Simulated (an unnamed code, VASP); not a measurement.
# LiCuSO in two plane-wave programs

Wanted: the spread between two codes on one cell, functional and k mesh. The two relaxations start from unlike cells of this crystal (the structure described is the unnamed code's start), so only their ends are compared.

Program: the unnamed code. Level of theory: plane waves, with VASP 6.6.1 beside it; PBE. Results are calculated unless marked as measured.

The structure was built from a prototype and need not be the compound's stable phase.

## (1) Set-up

Symmetry: Cm, No. 8, monoclinic system. The conventional cell has a = 6.217 Å, b = 2.939 Å, c = 6.005 Å, α = 90.00°, β = 119.43°, γ = 90.00°. Nearest to Cu lie 2 O at 1.99 Å and 2 S at 1.99 Å. Nearest to S lie 2 Cu at 1.99 Å and 3 Li at 2.30 to 2.31 Å. Nearest to O lie 2 Cu at 1.99 Å and 3 Li at 2.30 to 2.31 Å. Nearest to Li lie 3 O at 2.30 to 2.31 Å and 3 S at 2.30 to 2.31 Å. As first built, before any earlier steps moved the atoms or strained the cell (in the runner's words): half of the O replaced by S in the C2/m structure of LiCuO2. Farther neighbours and most contacts between anions are not listed.

## (2) the unnamed code: relaxation of cell and atoms, PBE

The unnamed code runs on its default PAW (the set named soft_2) files.

The relaxed volume is the usual yardstick between codes: in a stiff, nearly cubic crystal its relative difference is about their pressure difference at one cell divided by the bulk modulus.

input.yaml reads:

```yaml
crystal:
  lattice:
    - [3.10835989, -1.46932525, 0.0]
    - [3.10835989, 1.46932525, 0.0]
    - [-2.95115514, 0.0, 5.23033536]
  atoms:
    - { symbol: Cu, position: [0.0, 0.0, 0.0] }
    - { symbol: S, position: [0.57527705, 0.57527705, 0.2521442] }
    - { symbol: O, position: [0.42472295, 0.42472295, 0.7478558] }
    - { symbol: Li, position: [0.0, 0.0, 0.5] }
kpoints:
  mp_grid: { grid: [9, 9, 5] }
scf:
  occupations: { method: fermi_dirac, width: 0.05 }
hamiltonian:
  xc: pbe
  pseudopotentials: { kind: paw }
output:
  forces: true
  stress: true
relax:
  f_tol: 0.02
  max_steps: 50
  cell: {}
```

The run is started by

```bash
$ dft run input.yaml --threads 2 --pin off --max-ram 5120MiB --backend cpu --events-out ev --progress --plain --runs-dir out
```

Numbers of over 12 decimals in the logs are rounded to 6 here.

Output:

```text
Engine: dft, aarch64-unknown-linux-gnu
Pseudopotentials: kind: paw
Pseudopotential: Cu, paw, valence charge 19, recommended cutoff 420 eV (normal), Cu.paw
Pseudopotential: S, paw, valence charge 6, recommended cutoff 420 eV (normal), S.paw
Pseudopotential: O, paw, valence charge 6, recommended cutoff 420 eV (normal), O.paw
Pseudopotential: Li, paw, valence charge 3, recommended cutoff 420 eV (normal), Li.paw
Functional definition: PBE
  parameter kappa = 0.804
  parameter beta = 0.066725
  exchange = pbe_x(kappa = kappa, mu = beta*pi^2/3)
  correlation = pbe_c(beta = beta)
Crystal: 4 atoms, lattice volume = 47.776 Å³
Basis set: ecut = 420 eV, 923 PW (Γ), exchange–correlation on 48×48×90 points (8 copies of the dense FFT grid, shifted against one another)
Bands: 21, of which v1, the nominal top of the filled ones, is band 17 counted from 1 (16 counted from 0)
Symmetry: 2 space group operations
Space group: Cm (ITA 8), of the structure as read, at distance tolerance 3.6e-5 Å
k-points: 115 of 405 (time reversal used)
Non-local potential: Cu, projectors of the file, l = 0: 3, l = 1: 2, l = 2: 3, l = 3: 1
Non-local potential: S, projectors of the file, l = 0: 2, l = 1: 2, l = 2: 2
Non-local potential: O, projectors of the file, l = 0: 2, l = 1: 2, l = 2: 1
Non-local potential: Li, projectors of the file, l = 0: 3, l = 1: 2, l = 2: 1
PAW form: soft (Blöchl's): semilocal exchange-correlation on the pseudo side does not see the compensation charge
PAW one-centre angular grid: Cu, 590 points (default); XC on 64 Gauss nodes
PAW one-centre angular grid: S, 110 points (default); XC on 64 Gauss nodes
PAW one-centre angular grid: O, 110 points (default); XC on 64 Gauss nodes
PAW one-centre angular grid: Li, 110 points (default); XC on 64 Gauss nodes
Initial density: superposition of atomic densities (neutral atoms: chi_scale 0, normalization atom), corrected by the library's trained network
Initial wavefunctions: pseudopotential atomic-orbital guess
Functional: x = pbe(κ = 0.804, μ = 0.219515), c = pbe(β = 0.066725)
SCF iter   1: F=—  HF=-8298.822257 eV  |F-HF|=—  |Δ(HF+E_count)|=         —  Δρ=9.58e-3  dr2=3.00e-2  ethr=1.77e-3  ⟨swp⟩=5.3  Hψ=11337  notcnv=0
preconditioner: auto → Kerker (q_TF=auto, 2.578 Å⁻¹)  [metal: Δε(μ)=0.001 eV  Ē_g=10.711 eV  σ=0.050 eV  W_gap=0.01  n_scr=18 (ndim 8)  ℏωp=26.3 eV  f_vac=0.002  D(μ)=0.61/eV (n_scr^D=2)]
SCF iter   2: F=—  HF=-8298.816768 eV  |F-HF|=—  |Δ(HF+E_count)|=   5.49e-3  Δρ=3.83e-3  dr2=6.29e-3  ethr=8.81e-5  ⟨swp⟩=2.4  Hψ=4168  notcnv=0
SCF iter   3: F=—  HF=-8298.815891 eV  |F-HF|=—  |Δ(HF+E_count)|=   8.76e-4  Δρ=1.78e-3  dr2=1.85e-3  ethr=1.85e-5  ⟨swp⟩=2.2  Hψ=3796  notcnv=0
SCF iter   4: F=—  HF=-8298.815667 eV  |F-HF|=—  |Δ(HF+E_count)|=   2.24e-4  Δρ=5.18e-4  dr2=2.29e-4  ethr=5.44e-6  ⟨swp⟩=2.0  Hψ=3650  notcnv=0
SCF iter   5: F=—  HF=-8298.815639 eV  |F-HF|=—  |Δ(HF+E_count)|=   2.78e-5  Δρ=1.41e-4  dr2=2.90e-5  ethr=6.74e-7  ⟨swp⟩=2.8  Hψ=3822  notcnv=0
SCF iter   6: F=—  HF=-8298.815646 eV  |F-HF|=—  |Δ(HF+E_count)|=   7.33e-6  Δρ=6.42e-5  dr2=4.45e-6  ethr=8.52e-8  ⟨swp⟩=2.1  Hψ=3760  notcnv=0
SCF iter   7: F=—  HF=-8298.815646 eV  |F-HF|=—  |Δ(HF+E_count)|=   6.93e-7  Δρ=3.31e-5  dr2=8.55e-7  ethr=1.31e-8  ⟨swp⟩=2.2  Hψ=3583  notcnv=0
SCF iter   8: F=-8298.815646 eV  HF=-8298.815646 eV  |F-HF|=1.64e-8  |Δ(HF+E_count)|=   5.07e-8  Δρ=1.07e-5  dr2=8.68e-8  ethr=2.94e-10  ⟨swp⟩=3.0  Hψ=10226  notcnv=0
SCF 1 converged in 8 iterations: F = -8298.815646 eV  dr2 = 8.68e-8
  greatest PAW one-centre occupation: 1.000 electrons in one spin orbital (limit 2), on the Cu atom at site 0 (counted from 0), in its partial waves of l = 0
relax step   1: F+E_penalty+E_count = -8298.81564566 eV  Δ(F+E_penalty+E_count) = +0.000e0 eV  max|allowed force component| = 5.319e0 eV/Å  Δτ_max = 0.0000 Å  P = +15.211 GPa  Ω = 47.776 Å³  (8 SCF iters, dr2 threshold 1.00e-7 eV, accepted)
[...]
relax step  26: F+E_penalty+E_count = -8299.94433380 eV  Δ(F+E_penalty+E_count) = -2.516e-3 eV  max|allowed force component| = 3.791e-3 eV/Å  Δτ_max = 0.0000 Å  P = +0.054 GPa  Ω = 53.436 Å³  stress off target by 2.09e-1 GPa  SCF on the basis re-selected at this cell (its energy is not comparable with the rows above)  (8 SCF iters)
[...]
relax step  27: F+E_penalty+E_count = -8299.94452026 eV  Δ(F+E_penalty+E_count) = -1.865e-4 eV  max|allowed force component| = 2.199e-2 eV/Å  Δτ_max = 0.0112 Å  P = +0.064 GPa  Ω = 53.426 Å³  energy of the carried Pulay correction = +2.762e-5 eV  (5 SCF iters, dr2 threshold 1.09e-7 eV, accepted)
[...]
relax step  28: F+E_penalty+E_count = -8299.94448427 eV  Δ(F+E_penalty+E_count) = +3.599e-5 eV  max|allowed force component| = 9.531e-3 eV/Å  Δτ_max = 0.0151 Å  P = -0.007 GPa  Ω = 53.581 Å³  energy of the carried Pulay correction = -2.251e-4 eV  (6 SCF iters, dr2 threshold 4.95e-8 eV, accepted)
[...]
relax step  29: F+E_penalty+E_count = -8299.94477617 eV  Δ(F+E_penalty+E_count) = -2.919e-4 eV  max|allowed force component| = 9.643e-3 eV/Å  Δτ_max = 0.0000 Å  P = -0.006 GPa  Ω = 53.581 Å³  stress off target by 4.42e-2 GPa  SCF on the basis re-selected at this cell (its energy is not comparable with the rows above)  (8 SCF iters)
basis re-selected at this cell: Δ(F+E_penalty+E_count) = -2.919e-4 eV, ΔP = +0.001 GPa vs the last step (what re-selecting the basis moved, of the pressure what is left beyond the Pulay correction that the steps carried, after the strain that the cell walked since its last selection, with what the two solves' SCF thresholds leave and, on support functions, any second-order correction that the steps lacked; it is no m [...]
SCF converged after 8 iterations
Free energy (F): -8299.944776 eV
Harris-Foulkes:  -8299.944776 eV  (|F-HF|=3.64e-12)
Internal energy: -8299.934979 eV  (E = F + TS)
E sigma→0 (E₀):  -8299.939877 eV
Entropy (-TS):   -0.009798 eV (-2.449 meV/atom)
Fermi energy:    6.707468 eV
--- Per-component energies (eV) ---
  E_band       = -627.998556
  E_kinetic    = 600.092246
  E_local      = -7211.211222  (includes V_loc(G=0)·N_el)
  E_nonlocal   = 429.290667
  E_hartree    = 3179.640813
  E_xc         = -270.847435
  E_vxc        = -310.511528  (∫ρ·V_xc dr)
  E_paw        = -2436.742109  (= ΣΔE_a)
  E_vpaw       = -494.943036  (= ΣTr[D̂ρ^β])
  E_aug_tail   = 0.002801  (compensation charges beyond the density's cutoff)
  E_ewald      = -2590.160740
  E_smearing   = -0.009798  (= −TS)
  E_closure    = 0.000000  (closes the sum)
  Σ components = -8299.944776   (vs F -8299.944776, Δ=0.00e0)
--- Forces (eV/Å), atoms counted from 1 ---
  atom   1  Cu    -0.00796087     0.00000000     0.00964283
  atom   2  S      0.00319869     0.00000000    -0.00532568
  atom   3  O      0.00440878    -0.00000000     0.00008581
  atom   4  Li     0.00035345    -0.00000000    -0.00440292
  max |Σ_I F_I| component: 4.62e-8 eV/Å
--- Stress (GPa, compression-positive) ---
       -0.025758       0.000000      -0.033827
        0.000000      -0.010319       0.000000
       -0.033828       0.000000       0.017783
  P = ⅓ Tr σ = -0.0061 GPa (-0.061 kbar)
--- Relaxed structure (25 steps of the walk, 25 accepted, 4 SCFs on fresh bases) ---
  F+E_penalty+E_count = -8299.94477617 eV   max|allowed force component| = 9.643e-3 eV/Å   (the final SCF, on the basis selected at the relaxed cell)
  cell:  # Å, volume = 53.5815 Å³
    - [3.085107, -1.459867, -0.572404]
    - [3.085107, 1.459867, -0.572404]
    - [-3.892243, 3.1979651680337e-16, 6.670571]
  atoms:
    - { symbol: Cu, position: [0.024012, 0.024012, -0.044566] }
    - { symbol: S, position: [0.564507, 0.564507, 0.188720] }
    - { symbol: O, position: [0.402548, 0.402548, 0.736711] }
    - { symbol: Li, position: [0.00893214, 0.00893214, 0.619135] }
```

The job ended after 3.2 min (2 threads of Arm Neoverse V1, shared host).

## (3) VASP: relaxation of cell and atoms, PBE

Its own start cell and the same functional, mesh and smearing now go to VASP, with its own data sets.

Lines of VASP's logs that name or quote its potential files are left out.

INCAR reads:

```
SYSTEM = LiCuSO
PREC = Accurate
ENCUT = 750
EDIFF = 1E-07
NELM = 120
ISMEAR = -1
SIGMA = 0.05
LREAL = .FALSE.
ALGO = Normal
GGA = PE
NBANDS = 19
LASPH = .TRUE.
LORBIT = 11
LWAVE = .FALSE.
LCHARG = .FALSE.
ISIF = 3
IBRION = 2
NSW = 80
EDIFFG = -0.005
GGA_COMPAT = .FALSE.
NELMIN = 4
KPAR = 2
```

POSCAR reads:

```
LiCuSO
1.0
    3.0769958814     -1.4614786064     -0.5197116611
    3.0769958814      1.4614786064     -0.5197116611
   -3.8278209474      0.0000000000      6.5686333296
Cu S O Li
1 1 1 1
Direct
    0.0210468874      0.0210468874      0.9552422288
    0.5612078866      0.5612078866      0.1914783502
    0.4050947364      0.4050947364      0.7357941741
    0.0126505454      0.0126505454      0.6174855337
```

KPOINTS reads:

```
Automatic mesh
0
Gamma
9 9 5
0 0 0
```

Potentials, in the order of the species: Cu, S, O and Li_sv (PBE family, release 64).

The run is started by

```bash
$ mpirun -np 2 vasp_std
```

Output:

```text
[banner, memory and clock lines left out]
running    2 mpi-ranks, on    1 nodes
 distrk:  each k-point on    1 cores,    2 groups
 distr:  one band on    1 cores,    1 groups

 POSCAR found type information on POSCAR CuS O Li
 POSCAR found :  4 types and       4 ions
 LDA part: xc-table for (Slater+PW92), standard interpolation
 POSCAR, INCAR and KPOINTS ok, starting setup
 FFT: planning ... GRIDC
 FFT: planning ... GRID_SOFT
 FFT: planning ... GRID
 WAVECAR not read
 entering main loop
       N       E                     dE             d eps       ncg     rms          rms(c)
DAV:   1     0.231467432573E+03    0.23147E+03   -0.14181E+04  4378   0.209E+03
DAV:   2     0.888977008508E+01   -0.22258E+03   -0.21218E+03  4503   0.422E+02
DAV:   3    -0.206438116680E+02   -0.29534E+02   -0.28788E+02  5769   0.143E+02
DAV:   4    -0.237212812238E+02   -0.30775E+01   -0.30641E+01  8374   0.338E+01
DAV:   5    -0.237898293993E+02   -0.68548E-01   -0.68490E-01  5322   0.514E+00    0.192E+01
DAV:   6    -0.247071967760E+02   -0.91737E+00   -0.16898E+02  5929   0.225E+02    0.159E+01
DAV:   7    -0.179050771868E+02    0.68021E+01   -0.17679E+01  5555   0.119E+02    0.513E+00
DAV:   8    -0.178170072227E+02    0.88070E-01   -0.28162E+00  6924   0.398E+01    0.251E+00
DAV:   9    -0.178160207596E+02    0.98646E-03   -0.57626E-01  6972   0.141E+01    0.843E-01
DAV:  10    -0.178021539658E+02    0.13867E-01   -0.10751E-01  6468   0.374E+00    0.706E-01
DAV:  11    -0.178013196650E+02    0.83430E-03   -0.39269E-02  6006   0.837E+00    0.537E-01
DAV:  12    -0.177990199282E+02    0.22997E-02   -0.28016E-02  5965   0.683E+00    0.289E-01
DAV:  13    -0.177979213229E+02    0.10986E-02   -0.50351E-03  6859   0.235E+00    0.737E-02
DAV:  14    -0.177979868872E+02   -0.65564E-04   -0.14467E-03  6860   0.661E-01    0.870E-02
DAV:  15    -0.177979190764E+02    0.67811E-04   -0.24879E-04  5971   0.123E-01    0.434E-02
DAV:  16    -0.177978991513E+02    0.19925E-04   -0.11606E-04  6882   0.224E-01    0.868E-03
DAV:  17    -0.177979005025E+02   -0.13512E-05   -0.17287E-05  6900   0.587E-02    0.618E-03
DAV:  18    -0.177979003479E+02    0.15454E-06   -0.17233E-06  5669   0.275E-02    0.296E-03
DAV:  19    -0.177979003671E+02   -0.19182E-07   -0.22532E-07  4617   0.676E-03
   1 F= -.17797900E+02 E0= -.17793233E+02  d E =-.177979E+02
[... from here on, the cycles between the ionic steps are left out ...]
   2 F= -.17797945E+02 E0= -.17793273E+02  d E =-.443035E-04
   3 F= -.17797959E+02 E0= -.17793283E+02  d E =-.586138E-04
  16 F= -.17798305E+02 E0= -.17793604E+02  d E =-.188414E-04
  17 F= -.17798345E+02 E0= -.17793633E+02  d E =-.596867E-04
  18 F= -.17798357E+02 E0= -.17793618E+02  d E =-.709581E-04
  19 F= -.17798363E+02 E0= -.17793635E+02  d E =-.776935E-04
  20 F= -.17798383E+02 E0= -.17793649E+02  d E =-.197730E-04
  21 F= -.17798407E+02 E0= -.17793655E+02  d E =-.432888E-04
  22 F= -.17798412E+02 E0= -.17793661E+02  d E =-.509324E-05
  23 F= -.17798418E+02 E0= -.17793670E+02  d E =-.116004E-04
  24 F= -.17798423E+02 E0= -.17793676E+02  d E =-.519686E-05
 ZBRENT: can't locate minimum, use default step
 trial-energy change:   -0.000005  1 .order   -0.000006   -0.000006   -0.000006
 step:   1.8195(harm=  1.8195)  dis= 0.00137  next Energy=   -17.798445 (dE=-0.268E-04)
 bond charge predicted
       N       E                     dE             d eps       ncg     rms          rms(c)
DAV:   1    -0.177985314072E+02   -0.10789E-03   -0.62658E-03  6516   0.100E+00    0.886E-02
DAV:   2    -0.177985644067E+02   -0.32999E-04   -0.16625E-03  5742   0.120E+00    0.812E-02
DAV:   3    -0.177984401098E+02    0.12430E-03   -0.63004E-04  5526   0.822E-01    0.256E-02
DAV:   4    -0.177984323903E+02    0.77195E-05   -0.48059E-05  6867   0.154E-01    0.104E-02
DAV:   5    -0.177984315136E+02    0.87669E-06   -0.61644E-06  6910   0.502E-02    0.703E-03
DAV:   6    -0.177984313070E+02    0.20662E-06   -0.95183E-07  6765   0.246E-02    0.216E-03
DAV:   7    -0.177984313317E+02   -0.24667E-07   -0.20994E-07  3065   0.443E-03
  25 F= -.17798431E+02 E0= -.17793689E+02  d E =-.130675E-04
 curvature:  -3.18 expect dE=-0.779E-05 dE for cont linesearch -0.329E-06
 trial: gam= 0.03448 g(F)=  0.156E-05 g(S)=  0.890E-06 ort = 0.172E-05 (trialstep = 0.728E+00)
 search vector abs. value=  0.260E-05
 reached required accuracy - stopping structural energy minimisation
```

Parts of OUTCAR (step 3):

```text
ion  position               nearest neighbor table
   1  0.021  0.021  0.955-   3 1.97   3 1.97   2 2.20   2 2.20   4 2.53   2 2.61
   2  0.561  0.561  0.191-   1 2.20   1 2.20   4 2.60   1 2.61
   3  0.405  0.405  0.736-   1 1.97   1 1.97   4 2.00   4 2.04   4 2.04
   4  0.013  0.013  0.617-   3 2.00   3 2.04   3 2.04   1 2.53   2 2.60

  LATTYP: Found a base centered monoclinic cell.
 ALAT       =     6.2411549780
 B/A-ratio  =     0.4683359447
 C/A-ratio  =     0.9611366308
 COS(beta)  =    -0.2288583363

 Subroutine GETGRP returns: Found  2 space group operations
 (whereof  2 operations were pure point group operations)

The static configuration has the point symmetry C_1h.

 Found    115 irreducible k-points:

   k-points           NKPTS =    115   k-points in BZ     NKDIM =    115   number of bands    NBANDS=     19

   dimension x,y,z NGX =    32 NGY =   32 NGZ =   70
   dimension x,y,z NGXF=    64 NGYF=   64 NGZF=  140

   ENCUT  =  750.0 eV  55.12 Ry    7.42 a.u.   7.69  7.69 16.98*2*pi/ulx,y,z

   NELECT =      26.0000    total number of electrons

 k-points in reciprocal lattice and weights: Automatic mesh
   0.00000000  0.00000000  0.00000000       0.002
   0.11111111  0.00000000  0.00000000       0.010
   0.22222222  0.00000000  0.00000000       0.010
   0.33333333  0.00000000  0.00000000       0.010
   0.44444444  0.00000000  0.00000000       0.010
   0.11111111  0.11111111  0.00000000       0.005
   0.22222222  0.11111111  0.00000000       0.010
   0.33333333  0.11111111  0.00000000       0.010
   0.44444444  0.11111111  0.00000000       0.010
[...]
-0.11111111 -0.22222222  0.40000000       0.010
  -0.11111111 -0.11111111  0.40000000       0.005

 average (electrostatic) potential at core
       1 -67.9686       2 -88.0344       3 -70.7461       4 -59.6767

 E-fermi :   3.6251

 k-point     1 :       0.0000    0.0000    0.0000
  band No.  band energies     occupation
    ...
      8       0.9149      2.00000
      9       0.9942      2.00000
     10       2.1379      2.00000
     11       2.5897      2.00000
     12       2.9875      1.99999
     13       3.8890      0.01015
     14       5.6435      0.00000
     15       7.4502      0.00000
     16       9.9976      0.00000
     17      12.2606      0.00000
    ...

 k-point     2 :       0.1111    0.0000    0.0000
  band No.  band energies     occupation
    ...
      8       0.7923      2.00000
      9       1.0029      2.00000
     10       2.1048      2.00000
     11       2.3546      2.00000
     12       2.8632      2.00000
     13       3.7630      0.11920
     14       4.8873      0.00000
     15       7.9420      0.00000
     16      10.4179      0.00000
     17      12.0127      0.00000
    ...

 k-point     3 :       0.2222    0.0000    0.0000
  band No.  band energies     occupation
    ...
      9       0.9566      2.00000
     10       1.6864      2.00000
     11       2.1190      2.00000
     12       2.4896      2.00000
     13       3.4478      1.94396
     14       4.1103      0.00012
     15       8.8265      0.00000
     16      10.8308      0.00000
     17      11.3258      0.00000
     18      13.4167      0.00000
    ...

  Total        0.0022365      0.0078583      0.0014238      0.0000000      0.0000000      0.0015822
  in kB        0.0671070      0.2357967      0.0427221      0.0000000      0.0000000      0.0474751
  external PRESSURE =       0.1152086 kB  Pullay stress =       0.0000000 kB

  energy-cutoff  :      750.00
  volume of cell :       53.40
      direct lattice vectors                 reciprocal lattice vectors
     3.075494247 -1.459866440 -0.552782670     0.181660766 -0.342497085  0.106183936
     3.075494247  1.459866440 -0.552782670     0.181660766  0.342497085  0.106183936
    -3.883717965  0.000000000  6.644311776     0.030227035  0.000000000  0.168172915

 POSITION                                       TOTAL-FORCE (eV/Angst)
 -----------------------------------------------------------------------------------
     -3.56741      0.00000      6.32235         0.000326      0.000000     -0.003925
      2.73167      0.00000      0.63684         0.001993      0.000000      0.002777
     -0.37862      0.00000      4.44405        -0.000338      0.000000      0.001007
     -2.34395      0.00000      4.10198        -0.001981      0.000000      0.000141
 -----------------------------------------------------------------------------------
    total drift:                               -0.000476      0.000000      0.000082

  FREE ENERGIE OF THE ION-ELECTRON SYSTEM (eV)
  ---------------------------------------------------
  free  energy   TOTEN  =       -17.7984313317 eV

  energy  without entropy=      -17.7889473118  energy(sigma->0) =      -17.79368932

 reached required accuracy - stopping structural energy minimisation

 total charge
# of ion       s       p       d       tot
------------------------------------------
    1        0.422   0.471   9.092   9.984
    2        1.370   2.279   0.000   3.650
    3        1.554   3.401   0.000   4.955
    4        2.020   0.053   0.000   2.073
--------------------------------------------------
tot          5.367   6.204   9.092  20.662

[... 3 further parts left out ...]
```

This run has no spin polarisation, so a moment on Cu, if there is one, isn't seen. The run keeps the 2 symmetry operations of its start, so it cannot find a distortion of lower symmetry.

## (4) Side by side

Known differences besides the potentials themselves: the data sets hold 34 valence electrons in the unnamed code (on its default PAW (the set named soft_2) files) and 26 in VASP; the cutoff is 420 eV in the unnamed code and 750 eV in VASP; the unnamed code adds a Pulay correction to the stress that steers its cell, VASP none. Total energies have different zeros and are not compared.

The two programs side by side:

```csv
quantity,unnamed code,VASP,difference
volume (Å³),53.58,53.40,+0.35 %
"edge a after relaxation, in the typed setting (Å)",3.461,3.449,+0.34 %
"edge c after relaxation, in the typed setting (Å)",7.723,7.696,+0.35 %
```

## (5) Summary of results

```yaml
difference_in_edge_c_after_relaxation_in_the_typed_setting_relaxation_of_cell_and_atoms_pbe: 0.35 %
```

In words: The difference in edge c after relaxation, in the typed setting is 0.35 % (relaxation of cell and atoms, PBE), within the 1.2 % picked in this series as the mark of a large difference, as far as the stopping tolerances let one tell. The data sets hold unlike numbers of valence electrons (34 in the unnamed code and 26 in VASP), so part of the differences may come from the potentials. How closely two codes agree says nothing of how well the functional describes the real material.

[Lines on the potential files, build, host, timing and source positions are cut from VASP's logs without a mark.]

[Logs are printed without paths, hosts, clocks, repeated set-up lines and the standing remarks that a program may print on its own settings, such as how far it seeks lower states.]

[Hosts, paths, dates, database ids (printed as entryN), source tags and the programs' standing remarks are cut or masked in the printed files.]

[VASP runs that did not converge can be left out without a line of their own.]
